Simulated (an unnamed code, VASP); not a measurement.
**Mo: VASP beside the unnamed code**

Aim: how closely do two programs agree when they are given the same cell, functional and k mesh? The cell is taken from a series of runs on this material, whose earlier steps may have relaxed, scaled, displaced or heated it; both programs get it as it stands.

Method: plane waves, with VASP 6.6.1 beside it; LDA, in the unnamed code.

**1. Starting point**

It takes space group Im-3m (No. 229, cubic). Conventional cell: a = 3.206 Å, b = 3.206 Å, c = 3.206 Å, α = 90.00°, β = 90.00°, γ = 90.00°. Nearest to Mo lie 8 Mo at 2.78 Å.

**2. VASP: elastic constants, LDA**

Elastic constants are differences of stresses under small strains, so they test the stress and the mesh.

Lines of VASP's logs that name or quote its potential files are left out.

INCAR reads:

```
SYSTEM = Mo
PREC = Accurate
ENCUT = 500
EDIFF = 1E-08
NELM = 120
ISMEAR = -1
SIGMA = 1
LREAL = .FALSE.
ALGO = Normal
GGA = PW92
NBANDS = 13
LASPH = .TRUE.
LORBIT = 11
LWAVE = .FALSE.
LCHARG = .FALSE.
ISIF = 3
IBRION = 6
NFREE = 2
POTIM = 0.015
NSW = 1
GGA_COMPAT = .FALSE.
KPAR = 2
```

POSCAR reads:

```
Mo
1.0
   -1.6030768778      1.6030768778      1.6030768778
    1.6030768778     -1.6030768778      1.6030768778
    1.6030768778      1.6030768778     -1.6030768778
Mo
1
Direct
    0.0000000000      0.0000000000      0.0000000000
```

KPOINTS reads:

```
Automatic mesh
0
Gamma
30 30 30
0 0 0
```

Potentials, in the order of the species: Mo_sv (LDA family, release 64).

The run is started by

```sh
mpirun -np 2 vasp_std
```

Numbers of over 12 decimals in the logs are rounded to 6 here.

Log:

```text
[banner, memory and clock lines left out]
running    2 mpi-ranks, on    1 nodes
 distrk:  each k-point on    1 cores,    2 groups
 distr:  one band on    1 cores,    1 groups

 POSCAR found type information on POSCAR Mo
 POSCAR found :  1 types and       1 ions
|                                                                             |
|               ----> ADVICE to this user running VASP <----                  |
|                                                                             |
|     You enforced a specific xc type in the INCAR file but a different       |
|     [... a line on the potential file left out ...]
|     I HOPE YOU KNOW WHAT YOU ARE DOING!                                     |
|                                                                             |

 LDA part: xc-table for (Slater(with rela. corr.)+PW92), standard interpolation
 POSCAR, INCAR and KPOINTS ok, starting setup
 FFT: planning ... GRIDC
 FFT: planning ... GRID_SOFT
 FFT: planning ... GRID
 WAVECAR not read
 entering main loop
       N       E                     dE             d eps       ncg     rms          rms(c)
DAV:   1     0.927537948573E+02    0.92754E+02   -0.76843E+03 19750   0.107E+03
DAV:   2    -0.129930843032E+02   -0.10575E+03   -0.10153E+03 21882   0.313E+02
DAV:   3    -0.142354831641E+02   -0.12424E+01   -0.12377E+01 21947   0.349E+01
DAV:   4    -0.142386142187E+02   -0.31311E-02   -0.31309E-02 21702   0.207E+00
DAV:   5    -0.142386362169E+02   -0.21998E-04   -0.21998E-04 22257   0.158E-01    0.134E+01
DAV:   6    -0.137356489649E+02    0.50299E+00   -0.65693E-01 20117   0.981E+00    0.392E+00
DAV:   7    -0.136753056751E+02    0.60343E-01   -0.96487E-02 21662   0.337E+00    0.662E-01
DAV:   8    -0.136709446091E+02    0.43611E-02   -0.45801E-03 20012   0.863E-01    0.934E-02
DAV:   9    -0.136709357299E+02    0.88793E-05   -0.11524E-04 24044   0.127E-01    0.173E-02
DAV:  10    -0.136709468662E+02   -0.11136E-04   -0.44430E-06 20317   0.182E-02    0.147E-03
DAV:  11    -0.136709468624E+02    0.38056E-08   -0.42419E-08 22777   0.212E-03
   1 F= -.13670947E+02 E0= -.11892670E+02  d E =-.355655E+01
[... from here on, the cycles between the ionic steps are left out ...]
   2 F= -.13669563E+02 E0= -.11859536E+02  d E =-.362005E+01
   3 F= -.13667207E+02 E0= -.11919715E+02  d E =-.349498E+01
   6 F= -.13669563E+02 E0= -.11859536E+02  d E =-.362005E+01
   7 F= -.13667207E+02 E0= -.11919715E+02  d E =-.349498E+01
   8 F= -.13669909E+02 E0= -.11891912E+02  d E =-.355599E+01
   9 F= -.13669909E+02 E0= -.11891913E+02  d E =-.355599E+01
  10 F= -.13669909E+02 E0= -.11891912E+02  d E =-.355599E+01
  11 F= -.13669909E+02 E0= -.11891913E+02  d E =-.355599E+01
  12 F= -.13669909E+02 E0= -.11891912E+02  d E =-.355599E+01
  13 F= -.13669909E+02 E0= -.11891913E+02  d E =-.355599E+01
  14 F= -.13670946E+02 E0= -.11892674E+02  d E =-.355654E+01
 Finite differences progress:
  Degree of freedom:   7/  7
  Displacement:        1/  2
  Total:              13/ 14
 bond charge predicted
       N       E                     dE             d eps       ncg     rms          rms(c)
DAV:   1    -0.136553148915E+02    0.15631E-01   -0.52693E+00 19552   0.330E+01    0.152E-01
DAV:   2    -0.136713277153E+02   -0.16013E-01   -0.16891E-01 19867   0.449E+00    0.922E-02
DAV:   3    -0.136709435683E+02    0.38415E-03   -0.12620E-03 22732   0.483E-01    0.150E-02
DAV:   4    -0.136709445049E+02   -0.93657E-06   -0.84187E-05 20242   0.973E-02    0.515E-03
DAV:   5    -0.136709453218E+02   -0.81694E-06   -0.16512E-06 22397   0.163E-02    0.237E-03
DAV:   6    -0.136709460210E+02   -0.69920E-06   -0.12705E-07 20252   0.508E-03    0.966E-04
DAV:   7    -0.136709461238E+02   -0.10277E-06   -0.24044E-08 20292   0.195E-03    0.631E-05
DAV:   8    -0.136709461229E+02    0.88835E-09   -0.25513E-10 10056   0.199E-04
  15 F= -.13670946E+02 E0= -.11892674E+02  d E =-.355654E+01
 Finite differences progress:
  Degree of freedom:   7/  7
  Displacement:        2/  2
  Total:              14/ 14
```

OUTCAR, selected parts (step 2):

```text
ion  position               nearest neighbor table
   1  0.000  0.000  0.000-

  LATTYP: Found a body centered cubic cell.
 ALAT       =     3.2061537556

 Subroutine GETGRP returns: Found 48 space group operations
 (whereof 48 operations were pure point group operations)

The static configuration has the point symmetry O_h .

 Found    752 irreducible k-points:

   k-points           NKPTS =    752   k-points in BZ     NKDIM =    752   number of bands    NBANDS=     13

   dimension x,y,z NGX =    20 NGY =   20 NGZ =   20
   dimension x,y,z NGXF=    40 NGYF=   40 NGZF=   40

   ENCUT  =  500.0 eV  36.75 Ry    6.06 a.u.   5.06  5.06  5.06*2*pi/ulx,y,z

   NELECT =      14.0000    total number of electrons

 k-points in reciprocal lattice and weights: Automatic mesh
   0.00000000  0.00000000  0.00000000       0.000
   0.03333333  0.00000000  0.00000000       0.000
   0.06666667  0.00000000  0.00000000       0.000
   0.10000000  0.00000000  0.00000000       0.000
   0.13333333  0.00000000  0.00000000       0.000
   0.16666667  0.00000000  0.00000000       0.000
   0.20000000  0.00000000  0.00000000       0.000
   0.23333333  0.00000000  0.00000000       0.000
   0.26666667  0.00000000  0.00000000       0.000
[...]
0.50000000  0.50000000  0.46666667       0.000
   0.50000000  0.50000000  0.50000000       0.000

 average (electrostatic) potential at core
       1 -69.8162

 E-fermi :  11.6022

 k-point     1 :       0.0000    0.0000    0.0000
  band No.  band energies     occupation
    ...
      4     -22.5376      2.00000
      5       4.5794      1.99822
      6      10.5069      1.49876
      7      10.5069      1.49876
      8      10.5069      1.49876
      9      13.3553      0.29532
     10      13.3553      0.29532
     11      26.3461      0.00000
     12      26.3461      0.00000
     13      26.3461      0.00000

 k-point     2 :       0.0333    0.0000    0.0000
  band No.  band energies     occupation
    ...
      4     -22.5377      2.00000
      5       4.6266      1.99813
      6      10.4803      1.50867
      7      10.5031      1.50021
      8      10.5507      1.48214
      9      13.3149      0.30564
     10      13.3560      0.29514
     11      26.3819      0.00000
     12      26.4254      0.00000
     13      26.4383      0.00000

 k-point     3 :       0.0667    0.0000    0.0000
  band No.  band energies     occupation
    ...
      4     -22.5379      2.00000
      5       4.7663      1.99785
      6      10.4028      1.53684
      7      10.4888      1.50553
      8      10.6811      1.43053
      9      13.2055      0.33503
     10      13.3586      0.29448
     11      26.4817      0.00000
     12      26.6607      0.00000
     13      26.6972      0.00000

  Total        0.0704444      0.0704444      0.0704444      0.0000000      0.0000000     -0.0000000
  in kB        6.8491128      6.8491128      6.8491128      0.0000000      0.0000000     -0.0000000
  external PRESSURE =       6.8491128 kB  Pullay stress =       0.0000000 kB

  energy-cutoff  :      500.00
  volume of cell :       16.48
      direct lattice vectors                 reciprocal lattice vectors
    -1.603076878  1.603076878  1.603076878     0.000000000  0.311900201  0.311900201
     1.603076878 -1.603076878  1.603076878     0.311900201  0.000000000  0.311900201
     1.603076878  1.603076878 -1.603076878     0.311900201  0.311900201  0.000000000

 POSITION                                       TOTAL-FORCE (eV/Angst)
 -----------------------------------------------------------------------------------
     -0.01500      0.00000      0.00000         0.000000     -0.000000      0.000000
 -----------------------------------------------------------------------------------
    total drift:                               -0.000040     -0.000000     -0.000000

  FREE ENERGIE OF THE ION-ELECTRON SYSTEM (eV)
  ---------------------------------------------------
  free  energy   TOTEN  =       -13.6709461229 eV

  energy  without entropy=      -10.1144021428  energy(sigma->0) =      -11.89267413

  SYMMETRIZED ELASTIC MODULI (kBar)
 Direction    XX          YY          ZZ          XY          YZ          ZX
 --------------------------------------------------------------------------------
 XX        2208.0440   1575.3407   1575.3407      0.0000     -0.0000      0.0000
 YY        1575.3407   2208.0440   1575.3407      0.0000     -0.0000      0.0000
 ZZ        1575.3407   1575.3407   2208.0440      0.0000      0.0000      0.0000
 XY           0.0000      0.0000      0.0000    903.3561     -0.0000      0.0000
 YZ          -0.0000     -0.0000      0.0000     -0.0000    903.3561      0.0000
 ZX           0.0000      0.0000      0.0000      0.0000      0.0000    903.3561
 --------------------------------------------------------------------------------

 Eigenvectors and eigenvalues of the dynamical matrix
 ----------------------------------------------------

   1 f  =    0.000000 THz     0.000000 2PiTHz    0.000000 cm-1     0.000000 meV
             X         Y         Z           dx          dy          dz
      0.000000  0.000000  0.000000     0.874157   -0.485643    0.000000

   2 f  =    0.000000 THz     0.000000 2PiTHz    0.000000 cm-1     0.000000 meV
             X         Y         Z           dx          dy          dz
      0.000000  0.000000  0.000000    -0.485643   -0.874157    0.000000

   3 f  =    0.000000 THz     0.000000 2PiTHz    0.000000 cm-1     0.000000 meV
             X         Y         Z           dx          dy          dz
      0.000000  0.000000  0.000000     0.000000    0.000000    1.000000

 ELASTIC MODULI CONTR FROM IONIC RELAXATION (kBar)
 Direction    XX          YY          ZZ          XY          YZ          ZX
 --------------------------------------------------------------------------------
 XX           0.0000      0.0000      0.0000      0.0000      0.0000      0.0000
 YY           0.0000      0.0000      0.0000      0.0000      0.0000      0.0000
 ZZ           0.0000      0.0000      0.0000      0.0000      0.0000      0.0000
 XY           0.0000      0.0000      0.0000      0.0000      0.0000      0.0000
 YZ           0.0000      0.0000      0.0000      0.0000      0.0000      0.0000
 ZX           0.0000      0.0000      0.0000      0.0000      0.0000      0.0000
 --------------------------------------------------------------------------------

 TOTAL ELASTIC MODULI (kBar)
 Direction    XX          YY          ZZ          XY          YZ          ZX
 --------------------------------------------------------------------------------
 XX        2208.0440   1575.3407   1575.3407      0.0000     -0.0000      0.0000
 YY        1575.3407   2208.0440   1575.3407      0.0000     -0.0000      0.0000
 ZZ        1575.3407   1575.3407   2208.0440      0.0000      0.0000      0.0000
 XY           0.0000      0.0000      0.0000    903.3561     -0.0000      0.0000
 YZ          -0.0000     -0.0000      0.0000     -0.0000    903.3561      0.0000
 ZX           0.0000      0.0000      0.0000      0.0000      0.0000    903.3561
 --------------------------------------------------------------------------------

 total charge
# of ion       s       p       d       tot
------------------------------------------
    1        2.362   6.168   3.932  12.463

[... 3 further parts left out ...]
```

CONTCAR:

```
Mo
   1.00000000000000
    -1.6030768778000000    1.6030768778000000    1.6030768778000000
     1.6030768778000000   -1.6030768778000000    1.6030768778000000
     1.6030768778000000    1.6030768778000000   -1.6030768778000000
  Mo
     1
Direct
     0.0000000000000000   -0.0046785030112172   -0.0046785030112172
```

The last energy, forces, stress and levels in OUTCAR belong to the last displaced cell, not to the cell of POSCAR.

Levels, forces or a CONTCAR printed for this step are those of its last displaced cell, not of the structure at rest.

(Part 1 of 2 ends here.)

[Lines on the potential files, build, host, timing and source positions are cut from VASP's logs without a mark.]

[Logs are printed without paths, hosts, clocks, repeated set-up lines and the standing remarks that a program may print on its own settings, such as how far it seeks lower states.]

[Hosts, paths, dates, database ids (printed as entryN), source tags and the programs' standing remarks are cut or masked in the printed files.]

[VASP runs that did not converge can be left out without a line of their own.]
